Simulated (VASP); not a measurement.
# Na3Cd (Fm-3m) in VASP: notebook

Runs on Na3Cd. Level: r2SCAN. Tasks: single point.

Everything below comes from runs of VASP 6.6.1. Logs are shortened: lines on timing, memory, paths and dates and some standing lists are left out, and cuts for length are marked.

## (1) The cell of the first run

Symmetry: Fm-3m, No. 225, cubic system. Conventional cell: a = 7.752 Å, b = 7.752 Å, c = 7.752 Å, α = 90.00°, β = 90.00°, γ = 90.00°. Na (site symmetry -43m) has 10 Na at 3.36 to 3.88 Å and 4 Cd at 3.36 Å within 4.4 Å. Within 4.4 Å of Na (site symmetry m-3m) lie 8 Na at 3.36 Å and 6 Cd at 3.88 Å. Cd (site symmetry m-3m) has 14 Na at 3.36 to 3.88 Å within 4.4 Å.

## (2) Single point, r2SCAN

POSCAR

```
Na3Cd
1.0
    0.0000000000      3.8762418400      3.8762418400
    3.8762418400      0.0000000000      3.8762418400
    3.8762418400      3.8762418400      0.0000000000
Na Cd
3 1
Direct
    0.2500000000      0.2500000000      0.2500000000
    0.7500000000      0.7500000000      0.7500000000
    0.5000000000      0.5000000000      0.5000000000
    0.0000000000      0.0000000000      0.0000000000
```

INCAR.step1

```
ALGO = Normal ; EDIFF = 1E-4
ENCUT = 520 ; GGA = PE
ISMEAR = 0 ; LASPH = True
LCHARG = False ; LREAL = False
LWAVE = True ; NBANDS = 24
NELM = 60 ; PREC = Accurate
SIGMA = 0.3
```

INCAR.step2

```
ALGO = Normal ; EDIFF = 1E-6
ENCUT = 520 ; ISIF = 2
ISMEAR = 0 ; ISTART = 1
LASPH = True ; LCHARG = False
LMIXTAU = True ; LREAL = False
LWAVE = False ; METAGGA = R2SCAN
NBANDS = 24 ; NELM = 60
PREC = Accurate ; SIGMA = 0.3
```

KPOINTS

```
k-points
0
Gamma
  3 3 3
```

Potentials or basis: VASP PAW PBE potentials, release 64 (Na_pv, Cd).

Launch:

```console
> cat potpaw_PBE.64/Na_pv/POTCAR potpaw_PBE.64/Cd/POTCAR > POTCAR
> cp INCAR.step1 INCAR
> mpirun -np 1 vasp_std > vasp.out
> cp INCAR.step2 INCAR
> mpirun -np 1 vasp_std > vasp.out
```

OUTCAR:

```text
EDIFF = 1E-6
   ENCUT = 520
   ISIF = 2
   ISMEAR = 0
   ISTART = 1
   LASPH = True
   LREAL = False
   METAGGA = R2SCAN
   NELM = 60
   PREC = Accurate

 ion  position               nearest neighbor table
   1  0.250  0.250  0.250-
   2  0.750  0.750  0.750-
   3  0.500  0.500  0.500-
   4  0.000  0.000  0.000-

  LATTYP: Found a face centered cubic cell.
 ALAT       =     7.7524836800

  Lattice vectors:

 A1 = (   0.0000000000,   3.8762418400,   3.8762418400)
 A2 = (   3.8762418400,   0.0000000000,   3.8762418400)
 A3 = (   3.8762418400,   3.8762418400,   0.0000000000)

Analysis of symmetry for initial positions (statically):
=====================================================================
 Subroutine PRICEL returns:
 Original cell was already a primitive cell.

 Routine SETGRP: Setting up the symmetry group for a
 face centered cubic supercell.

 Subroutine GETGRP returns: Found 48 space group operations
 (whereof 48 operations were pure point group operations)
 out of a pool of 48 trial point group operations.

The static configuration has the point symmetry O_h .

Analysis of symmetry for dynamics (positions and initial velocities):
=====================================================================
 Subroutine PRICEL returns:
 Original cell was already a primitive cell.

 Routine SETGRP: Setting up the symmetry group for a
 face centered cubic supercell.

 Subroutine GETGRP returns: Found 48 space group operations
 (whereof 48 operations were pure point group operations)
 out of a pool of 48 trial point group operations.

The dynamic configuration has the point symmetry O_h .

 Subroutine INISYM returns: Found 48 space group operations
 (whereof 48 operations are pure point group operations),
 and found     1 'primitive' translations

----------------------------------------------------------------------------------------

                                     Primitive cell

  volume of cell :     116.4830

  direct lattice vectors                    reciprocal lattice vectors
     0.000000000  3.876241840  3.876241840    -0.128990920  0.128990920  0.128990920
     3.876241840  0.000000000  3.876241840     0.128990920 -0.128990920  0.128990920
     3.876241840  3.876241840  0.000000000     0.128990920  0.128990920 -0.128990920

  length of vectors
     5.481833781  5.481833781  5.481833781     0.223418827  0.223418827  0.223418827

  position of ions in fractional coordinates (direct lattice)
     0.250000000  0.250000000  0.250000000
     0.750000000  0.750000000  0.750000000
     0.500000000  0.500000000  0.500000000
     0.000000000  0.000000000  0.000000000

  ion indices of the primitive-cell ions
   primitive index   ion index
                 1           1
                 2           2
                 3           3
                 4           4

----------------------------------------------------------------------------------------

 KPOINTS: k-points

Automatic generation of k-mesh.
 Grid dimensions read from file:
 generate k-points for:    3    3    3

 Generating k-lattice:

  Cartesian coordinates                     Fractional coordinates (reciprocal lattice)
    -0.042996973  0.042996973  0.042996973     0.333333333  0.000000000  0.000000000
     0.042996973 -0.042996973  0.042996973     0.000000000  0.333333333  0.000000000
     0.042996973  0.042996973 -0.042996973     0.000000000  0.000000000  0.333333333

  Length of vectors
     0.074472942  0.074472942  0.074472942

  Shift w.r.t. Gamma in fractional coordinates (k-lattice)
     0.000000000  0.000000000  0.000000000

 Subroutine IBZKPT returns following result:
 ===========================================

 Found      4 irreducible k-points:

 Following reciprocal coordinates:
            Coordinates               Weight
  0.000000  0.000000  0.000000      1.000000
  0.333333  0.000000  0.000000      8.000000
  0.333333  0.333333  0.000000      6.000000
 -0.333333  0.333333  0.000000     12.000000
   k-points           NKPTS =      4   k-points in BZ     NKDIM =      4   number of bands    NBANDS=     24
   number of dos      NEDOS =    301   number of ions     NIONS =      4
   total plane-waves  NPLWV =  74088
   dimension x,y,z NGX =    42 NGY =   42 NGZ =   42
   dimension x,y,z NGXF=    84 NGYF=   84 NGZF=   84
   ions per type =               3   1
   NGX,Y,Z   is equivalent  to a cutoff of  12.74, 12.74, 12.74 a.u.
   NGXF,Y,Z  is equivalent  to a cutoff of  25.47, 25.47, 25.47 a.u.
 SYSTEM =  unknown system
   PREC   = accura    normal or accurate (medium, high low for compatibility)
   ISTART =      1    job   : 0-new  1-cont  2-samecut
   ICHARG =      0    charge: 1-file 2-atom 10-const
   ISPIN  =      1    spin polarized calculation?
   LNONCOLLINEAR =      F non collinear calculations
   LSORBIT =      F    spin-orbit coupling
   LASPH  =      T    aspherical Exc in radial PAW
   ENCUT  =  520.0 eV  38.22 Ry    6.18 a.u.  10.19 10.19 10.19*2*pi/ulx,y,z
   NELM   =     60;   NELMIN=  2; NELMDL=  0     # of ELM steps
   EDIFF  = 0.1E-05   stopping-criterion for ELM
   LREAL  =      F    real-space projection
   EDIFFG = 0.1E-04   stopping-criterion for IOM
   NSW    =      0    number of steps for IOM
   IBRION =     -1    ionic relax: 0-MD 1-quasi-New 2-CG
   NFREE  =      0    steps in history (QN), initial steepest desc. (CG)
   ISIF   =      2    stress and relaxation
   ISYM   =      2    0-nonsym 1-usesym 2-fastsym
   POTIM  = 0.5000    time-step for ionic-motion
   TEBEG  =    0.0;   TEEND  =   0.0 temperature during run
   PSTRESS=    0.0 pullay stress
   NELECT =      33.0000    total number of electrons
   NUPDOWN=      -1.0000    fix difference up-down
   EMIN   =  10.00;   EMAX   =-10.00  energy-range for DOS
   EFERMI =   0.00;   METHOD = LEGACY
   ISMEAR =     0;   SIGMA  =   0.30  broadening in eV -4-tet -1-fermi 0-gaus
   EFERMI_NEDOS =   21; number of points for ismear=-14 and -15
   IALGO  =     38    algorithm
   IMIX   =      4    mixing-type and parameters
     AMIX     =   0.40;   BMIX     =  1.00
     AMIX_MAG =   1.60;   BMIX_MAG =  1.00
  volume/ion in A,a.u.               =      29.12       196.52
  Fermi-wavevector in a.u.,A,eV,Ry     =   1.075207  2.031846 15.729279  1.156069
  Thomas-Fermi vector in A             =   2.211057
   LORBIT       =      0    0 simple, 1 ext, 2 COOP (PROOUT), +10 PAW based schemes
   METAGGA = R2SCAN    functional components
   LHFCALC =     F    Hartree Fock is set to
   AEXX    =    0.0000 exact exchange contribution
   IVDW    =     0    specifies the selected vdW correction
   LEPSILON=     F    determine dielectric tensor
   LRPA    =     F    only Hartree local field effects (RPA)
 non-spin polarized calculation
 Gauss-broadening in eV      SIGMA  =   0.30
  energy-cutoff  :      520.00
  volume of cell :      116.48
 maximum number of plane-waves:      3150
 NGX is ok and might be reduce to    42
   NGX = 21   NGY = 21   NGZ = 21

 number of electron      33.0000033 magnetization

 Free energy of the ion-electron system (eV)
  ---------------------------------------------------
  ext. energy  EPLUGINS =         0.00000000
  ---------------------------------------------------
  free energy    TOTEN  =       -31.21260521 eV

  energy without entropy =      -31.15305936  energy(sigma->0) =      -31.18283229

 E-fermi :   1.3186     XC(G=0):  -8.2689

 val. band max:        0.3072903726   @ k =   0.3333   0.3333   0.0000
 cond. band min:       1.5043592374   @ k =   0.3333   0.3333   0.0000
 fundamental gap:      1.1970688648
 Fermi energy:         1.3185522386

 k-point     1 :       0.0000    0.0000    0.0000
  band No.  band energies     occupation
      1     -25.1166      2.00000
      2     -25.1162      2.00000
      3     -25.1162      2.00000
      4     -24.6834      2.00000
      5     -24.6829      2.00000
      6     -24.6829      2.00000
[... 16 lines left out ...]
     23       6.7217      0.00000
     24       6.7218      0.00000

 k-point     2 :       0.3333    0.0000    0.0000
  band No.  band energies     occupation
      1     -25.1170      2.00000
      2     -25.1165      2.00000
      3     -25.1165      2.00000
      4     -24.6803      2.00000
      5     -24.6798      2.00000
      6     -24.6796      2.00000
[... 16 lines left out ...]
     23       6.7962      0.00000
     24       6.7966      0.00000

 k-point     3 :       0.3333    0.3333    0.0000
  band No.  band energies     occupation
      1     -25.1173      2.00000
      2     -25.1170      2.00000
      3     -25.1160      2.00000
      4     -24.6830      2.00000
      5     -24.6827      2.00000
      6     -24.6826      2.00000
[... 16 lines left out ...]
     23       7.8170      0.00000
     24       8.1164      0.00000

 k-point     4 :      -0.3333    0.3333    0.0000
  band No.  band energies     occupation
      1     -25.1173      2.00000
      2     -25.1169      2.00000
      3     -25.1164      2.00000
      4     -24.6849      2.00000
      5     -24.6808      2.00000
      6     -24.6800      2.00000
[... 16 lines left out ...]
     23       6.8400      0.00000
     24       7.7838      0.00000

------------------------ aborting loop because EDIFF is reached ----------------------------------------

  FORCE on cell =-STRESS in cart. coord.  units (eV):
  Direction    XX          YY          ZZ          XY          YZ          ZX
  --------------------------------------------------------------------------------------
  -------------------------------------------------------------------------------------
  Total       -0.0886035     -0.0886035     -0.0886035      0.0000000     -0.0000000      0.0000000
  in kB       -1.2187063     -1.2187063     -1.2187063      0.0000000     -0.0000000      0.0000000
  external PRESSURE =      -1.2187063 kB  Pullay stress =       0.0000000 kB

 VOLUME and BASIS-vectors are now :
 -----------------------------------------------------------------------------
  energy-cutoff  :      520.00
  volume of cell :      116.48
      direct lattice vectors                 reciprocal lattice vectors
     0.000000000  3.876241840  3.876241840    -0.128990920  0.128990920  0.128990920
     3.876241840  0.000000000  3.876241840     0.128990920 -0.128990920  0.128990920
     3.876241840  3.876241840  0.000000000     0.128990920  0.128990920 -0.128990920

 POSITION                                       TOTAL-FORCE (eV/Angst)
 -----------------------------------------------------------------------------------
      1.93812      1.93812      1.93812        -0.000000      0.000000     -0.000000
      5.81436      5.81436      5.81436         0.000000      0.000000      0.000000
      3.87624      3.87624      3.87624        -0.000000     -0.000000     -0.000000
      0.00000      0.00000      0.00000        -0.000000     -0.000000     -0.000000
 -----------------------------------------------------------------------------------
    total drift:                               -0.000000     -0.000000      0.000000

  FREE ENERGIE OF THE ION-ELECTRON SYSTEM (eV)
  ---------------------------------------------------
  free  energy   TOTEN  =       -31.2126052111 eV

  energy  without entropy=      -31.1530593619  energy(sigma->0) =      -31.18283229
```

It took 87 s on 1 thread of Intel Xeon 8259CL, shared host; peak memory 0.27 GiB.

Results:

| Item | Value |
| --- | --- |
| Free energy | -31.2126 eV |
| Pressure | -0.1 GPa |
| Band gap on the k mesh | zero (an odd number of electrons rules out a gap without spin polarisation) |

Levels at points of the mesh, in eV from the Fermi level:
```tsv
k point	band 12	band 13	band 14	band 15	band 16	band 17	band 18	band 19	band 20	band 21
(0.00, 0.00, 0.00)	-9.26	-9.23	-9.23	-5.55	1.72	1.72	1.73	2.72	3.52	3.52
```

Caveat: the k points lie up to 0.47 Å⁻¹ apart, too coarse for converged energies and pressures of a metal; so wide a smearing shifts energies and pressures; the PAW data sets were made with another functional, which shifts forces and pressure a little.

(Part 1 of 2 ends here.)
